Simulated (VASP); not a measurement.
# NbB2 (P6/mmm) in VASP: further runs, part 2 of 2

VASP 6.6.1.

## 3. Single point, r2SCAN (9.51 Å³/atom)

This run uses another cell than the first one, of 9.51 Å³/atom.

File POSCAR:

```
NbB2
1.0
    3.1306430255      0.0000000000      0.0000000000
   -1.5653215128      2.7112163903      0.0000000000
    0.0000000000      0.0000000000      3.3608978793
Nb B
1 2
Direct
    0.0000000000      0.0000000000      0.0000000000
    0.3333333333      0.6666666667      0.5000000000
    0.6666666667      0.3333333333      0.5000000000
```

File INCAR.step1:

```
ALGO = Normal ; EDIFF = 1E-4
ENCUT = 520 ; GGA = PE
ISMEAR = 0 ; LASPH = True
LCHARG = False ; LREAL = False
LWAVE = True ; NBANDS = 16
NELM = 80 ; PREC = Accurate
SIGMA = 0.1
```

File INCAR.step2:

```
ALGO = Normal ; EDIFF = 1E-6
ENCUT = 520 ; ISIF = 2
ISMEAR = 0 ; ISTART = 1
LASPH = True ; LCHARG = False
LMIXTAU = True ; LREAL = False
LWAVE = False ; METAGGA = R2SCAN
NBANDS = 16 ; NELM = 80
PREC = Accurate ; SIGMA = 0.1
```

File KPOINTS:

```
k-points
0
Gamma
  18 18 12
```

Potentials or basis: VASP PAW PBE potentials, release 64 (Nb_sv, B).

The run is started by

```
> cat potpaw_PBE.64/Nb_sv/POTCAR potpaw_PBE.64/B/POTCAR > POTCAR
> cp INCAR.step1 INCAR
> mpirun -np 1 vasp_std > vasp.out
> cp INCAR.step2 INCAR
> mpirun -np 1 vasp_std > vasp.out
```

It took 2.9 min on 1 thread of Intel Xeon Platinum 8488C (Sapphire Rapids), shared host; peak memory 0.24 GiB.

It converged, with:

| Property | Result |
| --- | --- |
| Free energy | -41.7747 eV |
| Pressure | -8.4 GPa |
| Band gap on the k mesh | zero (an odd number of electrons rules out a gap without spin polarisation) |

Stress tensor (GPa, compression positive):
```
-8.32  0.00  0.00
 0.00 -8.32  0.00
 0.00  0.00 -8.48
```

Levels at points of the mesh, in eV from the Fermi level:
```tsv
k point	band 5	band 6	band 7	band 8	band 9	band 10	band 11	band 12	band 13	band 14
(0.00, 0.00, 0.00)	-15.08	-4.41	-4.41	-4.32	-3.44	1.22	1.22	3.15	3.15	4.28
(0.50, 0.00, 0.00)	-11.00	-10.54	-5.39	-4.50	-4.45	0.28	1.73	2.56	3.16	6.04
(0.00, 0.00, 0.50)	-12.84	-8.98	-2.03	-2.03	-1.79	-1.79	-1.18	-1.18	0.61	4.49
(0.50, 0.00, 0.50)	-11.94	-8.72	-6.43	-5.97	-3.75	2.10	2.91	3.49	4.92	5.01
```

Caveat: the cell stands under tension; the PAW data sets were made with another functional, which shifts forces and pressure a little.

## 4. Single point, r2SCAN (9.79 Å³/atom)

This run uses another cell than the first one, of 9.79 Å³/atom.

File POSCAR:

```
NbB2
1.0
    3.1567555747      0.0000000000      0.0000000000
   -1.5783777873      2.7338305213      0.0000000000
    0.0000000000      0.0000000000      3.4018028781
Nb B
1 2
Direct
    0.0000000000      0.0000000000      0.0000000000
    0.3333333333      0.6666666667      0.5000000000
    0.6666666667      0.3333333333      0.5000000000
```

File INCAR.step1:

```
ALGO = Normal
EDIFF = 1E-4
ENCUT = 520
GGA = PE
ISMEAR = 0
LASPH = T
LCHARG = F
LREAL = F
LWAVE = T
NBANDS = 16
NELM = 60
PREC = Accurate
SIGMA = 0.1
```

File INCAR.step2:

```
ALGO = Normal
EDIFF = 1E-6
ENCUT = 520
ISIF = 2
ISMEAR = 0
ISTART = 1
LASPH = T
LCHARG = F
LMIXTAU = T
LREAL = F
LWAVE = F
METAGGA = R2SCAN
NBANDS = 16
NELM = 60
PREC = Accurate
SIGMA = 0.1
```

KPOINTS is that of step 3.

The run is started by

```
> cat potpaw_PBE.64/Nb_sv/POTCAR potpaw_PBE.64/B/POTCAR > POTCAR
> cp INCAR.step1 INCAR
> mpirun -np 1 vasp_std > vasp.out
> cp INCAR.step2 INCAR
> mpirun -np 1 vasp_std > vasp.out
```

It took 3 min on 1 thread of Intel Xeon Platinum 8488C (Sapphire Rapids), shared host; peak memory 0.24 GiB.

It converged, with:

```
Free energy            : -41.7129 eV
Pressure               : -15.4 GPa
Band gap on the k mesh : zero (an odd number of electrons rules out a gap without spin polarisation)
```

Stress tensor (GPa, compression positive):
```
-15.37   0.00   0.00
  0.00 -15.37   0.00
  0.00   0.00 -15.49
```

Levels at points of the mesh, in eV from the Fermi level:
```csv
k point,band 7,band 8,band 9,band 10,band 11,band 12
"(0.00, 0.00, 0.00)",-4.25,-4.19,-3.43,1.17,1.17,3.01
"(0.50, 0.00, 0.00)",-5.26,-4.36,-4.35,0.26,1.71,2.47
"(0.00, 0.00, 0.50)",-1.95,-1.95,-1.69,-1.69,-1.14,-1.14
"(0.50, 0.00, 0.50)",-6.24,-5.80,-3.73,1.97,2.80,3.40
```

Caveat: the cell stands under tension; the PAW data sets were made with another functional, which shifts forces and pressure a little.

## 5. Single point, r2SCAN (10.16 Å³/atom)

This run uses another cell than the first one, of 10.16 Å³/atom.

File POSCAR:

```
NbB2
1.0
    3.1901116538      0.0000000000      0.0000000000
   -1.5950558269      2.7627177331      0.0000000000
    0.0000000000      0.0000000000      3.4567351762
Nb B
1 2
Direct
    0.0000000000      0.0000000000      0.0000000000
    0.3333333333      0.6666666667      0.5000000000
    0.6666666667      0.3333333333      0.5000000000
```

File INCAR.step1:

```
ALGO = Normal
EDIFF = 1E-4
ENCUT = 520
GGA = PE
ISMEAR = 0
LASPH = True
LCHARG = False
LREAL = False
LWAVE = True
NBANDS = 16
NELM = 60
PREC = Accurate
SIGMA = 0.1
```

File INCAR.step2:

```
ALGO = Normal
EDIFF = 1E-6
ENCUT = 520
ISIF = 2
ISMEAR = 0
ISTART = 1
LASPH = True
LCHARG = True
LELF = True
LMIXTAU = True
LREAL = False
LVHAR = True
LWAVE = False
METAGGA = R2SCAN
NBANDS = 16
NELM = 60
PREC = Accurate
SIGMA = 0.1
```

KPOINTS is that of step 4.

The run is started by

```
> cat potpaw_PBE.64/Nb_sv/POTCAR potpaw_PBE.64/B/POTCAR > POTCAR
> cp INCAR.step1 INCAR
> mpirun -np 1 vasp_std > vasp.out
> cp INCAR.step2 INCAR
> mpirun -np 1 vasp_std > vasp.out
```

It took 2.6 min on 1 thread of Intel Xeon Platinum 8488C (Sapphire Rapids), shared host; peak memory 0.24 GiB.

It converged, with:

| Property | Result |
| --- | --- |
| Free energy | -41.5788 eV |
| Pressure | -23.2 GPa |
| Band gap on the k mesh | zero (an odd number of electrons rules out a gap without spin polarisation) |

Levels at points of the mesh, in eV from the Fermi level:
| k point | band 5 | band 6 | band 7 | band 8 | band 9 | band 10 | band 11 | band 12 | band 13 | band 14 |
| --- | --- | --- | --- | --- | --- | --- | --- | --- | --- | --- |
| (0.00, 0.00, 0.00) | -14.62 | -4.06 | -4.06 | -4.02 | -3.41 | 1.10 | 1.10 | 2.84 | 2.84 | 4.09 |
| (0.50, 0.00, 0.00) | -10.55 | -10.34 | -5.09 | -4.23 | -4.15 | 0.24 | 1.68 | 2.37 | 2.88 | 5.73 |
| (0.00, 0.00, 0.50) | -12.65 | -8.61 | -1.85 | -1.85 | -1.57 | -1.57 | -1.08 | -1.08 | 0.39 | 4.54 |
| (0.50, 0.00, 0.50) | -11.48 | -8.52 | -6.00 | -5.58 | -3.69 | 1.80 | 2.66 | 3.30 | 4.32 | 4.55 |

Caveat: the cell stands under tension; the PAW data sets were made with another functional, which shifts forces and pressure a little.

## 6. Relaxation of shape and atoms at fixed volume, r2SCAN (8.96 Å³/atom)

This run uses another cell than the first one, of 8.96 Å³/atom.

File POSCAR:

```
NbB2
1.0
    3.0718742474      0.0000000000      0.0000000000
   -1.5359371237      2.6603211355      0.0000000000
    0.0000000000      0.0000000000      3.2873811398
Nb B
1 2
Direct
    0.0000000000      0.0000000000      0.0000000000
    0.3333333333      0.6666666667      0.5000000000
    0.6666666667      0.3333333333      0.5000000000
```

File INCAR.step1:

```
SYSTEM = NbB2
PREC = Accurate ; ENCUT = 600
ISMEAR = 0 ; SIGMA = 0.1
LREAL = .False. ; LASPH = .True.
NELM = 80 ; GGA = PE
ALGO = Normal ; EDIFF = 1E-4
LWAVE = .True. ; LCHARG = .False.
```

File INCAR.step2:

```
SYSTEM = NbB2
PREC = Accurate ; ENCUT = 600
EDIFF = 1E-7 ; ISMEAR = 0
SIGMA = 0.1 ; LREAL = .False.
LASPH = .True. ; NELM = 80
ALGO = Normal ; ISIF = 4
LWAVE = .False. ; LCHARG = .False.
METAGGA = R2SCAN ; LMIXTAU = .True.
IBRION = 2 ; NSW = 50
EDIFFG = -0.01 ; ISTART = 1
```

File KPOINTS:

```
regular mesh
0
Gamma
  18 18 12
  0 0 0
```

Potentials or basis: VASP PAW PBE potentials, release 64 (Nb_sv, B).

The run is started by

```
> cat potpaw_PBE.64/Nb_sv/POTCAR potpaw_PBE.64/B/POTCAR > POTCAR
> cp INCAR.step1 INCAR
> mpirun -np 1 vasp_std > vasp.out
> cp INCAR.step2 INCAR
> mpirun -np 1 vasp_std > vasp.out
```

OUTCAR:

```text
SYSTEM = NbB2
   PREC = Accurate
   ENCUT = 600
   EDIFF = 1E-7
   ISMEAR = 0
   LREAL = .False.
   LASPH = .True.
   NELM = 80
   ISIF = 4
   METAGGA = R2SCAN
   IBRION = 2
   NSW = 50
   EDIFFG = -0.01
   ISTART = 1

 ion  position               nearest neighbor table
   1  0.000  0.000  0.000-   2 2.42   3 2.42   2 2.42   3 2.42   3 2.42   3 2.42   2 2.42   2 2.42
                             3 2.42   3 2.42   2 2.42   2 2.42
   2  0.333  0.667  0.500-   3 1.77   3 1.77   3 1.77   1 2.42   1 2.42   1 2.42   1 2.42   1 2.42
[... 628 lines left out ...]
     13      16.7636      0.00000

 [... further k-points ...]
[... 5 lines left out ...]
  --------------------------------------------------------------------------------------
  -------------------------------------------------------------------------------------
  Total        1.5777806      1.5777806      1.5425713      0.0000000     -0.0000000      0.0000000
  in kB       94.0956693     94.0956693     91.9958584      0.0000000     -0.0000000      0.0000000
  external PRESSURE =      93.3957323 kB  Pullay stress =       0.0000000 kB

 VOLUME and BASIS-vectors are now :
 -----------------------------------------------------------------------------
  energy-cutoff  :      600.00
  volume of cell :       26.87
      direct lattice vectors                 reciprocal lattice vectors
     3.075489780 -0.000000000 -0.000000000     0.325151463  0.187726284 -0.000000000
    -1.537744890  2.663452279 -0.000000000     0.000000000  0.375452569 -0.000000000
     0.000000000  0.000000000  3.279656421     0.000000000  0.000000000  0.304909988

 POSITION                                       TOTAL-FORCE (eV/Angst)
 -----------------------------------------------------------------------------------
      0.00000     -0.00000      0.00000        -0.000000     -0.000000      0.000000
     -0.00000      1.77563      1.63983         0.000000     -0.000000     -0.000000
      1.53774      0.88782      1.63983        -0.000000      0.000000      0.000000
 -----------------------------------------------------------------------------------
    total drift:                               -0.000000      0.000000      0.000000

  FREE ENERGIE OF THE ION-ELECTRON SYSTEM (eV)
  ---------------------------------------------------
  free  energy   TOTEN  =       -41.7741498482 eV

  energy  without entropy=      -41.7691658100  energy(sigma->0) =      -41.77165783

 reached required accuracy - stopping structural energy minimisation
```

Run time: 8.4 min. Hardware: 1 thread of Intel Xeon 6975P-C (Granite Rapids), shared host; peak memory 0.26 GiB.

Results:

| Item | Value |
| --- | --- |
| Free energy | -41.7741 eV |
| Energy gained by relaxing | 0.1 meV/atom |
| Ionic steps | 2 |
| Pressure after relaxing | 9.3 GPa |
| Band gap on the k mesh | zero (an odd number of electrons rules out a gap without spin polarisation) |

The path:
```tsv
step	energy change (eV)	largest force (eV/Å)	pressure (GPa)	volume (Å³)
1	0.0000	0.0000	9.42	26.87
2	-0.0003	0.0000	9.34	26.87
```

Final structure:
```yaml
crystal:
  lattice:
    - [3.07549, 0.00000, 0.00000]
    - [-1.53774, 2.66345, 0.00000]
    - [0.00000, 0.00000, 3.27966]
  atoms:
    - { symbol: Nb, position: [0.00000, 0.00000, 0.00000] }
    - { symbol: B, position: [0.33333, 0.66667, 0.50000] }
    - { symbol: B, position: [0.66667, 0.33333, 0.50000] }
```

Caveat: the PAW data sets were made with another functional, which shifts forces and pressure a little.

## 7. Overview

```csv
task,cell,cutoff (eV),gap on the mesh (eV),pressure (GPa)
single point,"a = 3.103, b = 3.103, c = 3.321 Å, angles 90.0, 90.0, 120.0°, 3 atoms",520,none,-0.2
single point,"a = 3.131, b = 3.131, c = 3.361 Å, angles 90.0, 90.0, 120.0°, 3 atoms",520,none,-8.4
single point,"a = 3.157, b = 3.157, c = 3.402 Å, angles 90.0, 90.0, 120.0°, 3 atoms",520,none,-15.4
single point,"a = 3.190, b = 3.190, c = 3.457 Å, angles 90.0, 90.0, 120.0°, 3 atoms",520,none,-23.2
relaxation of shape and atoms at fixed volume,"relaxed from a = 3.072, b = 3.072, c = 3.287 Å, angles 90.0, 90.0, 120.0°, 3 atoms",600,none,9.3
```

Alike in all rows: level r2SCAN; potentials or basis VASP PAW PBE potentials, release 64 (Nb_sv, B); no spin polarisation; k mesh 18 × 18 × 12; smearing gaussian 0.1 eV.

Caveats: the PAW data sets were made with another functional, which shifts forces and pressure a little; the cell stands under tension (at least some runs).

Absolute energies hang on the potentials; compare differences alone.
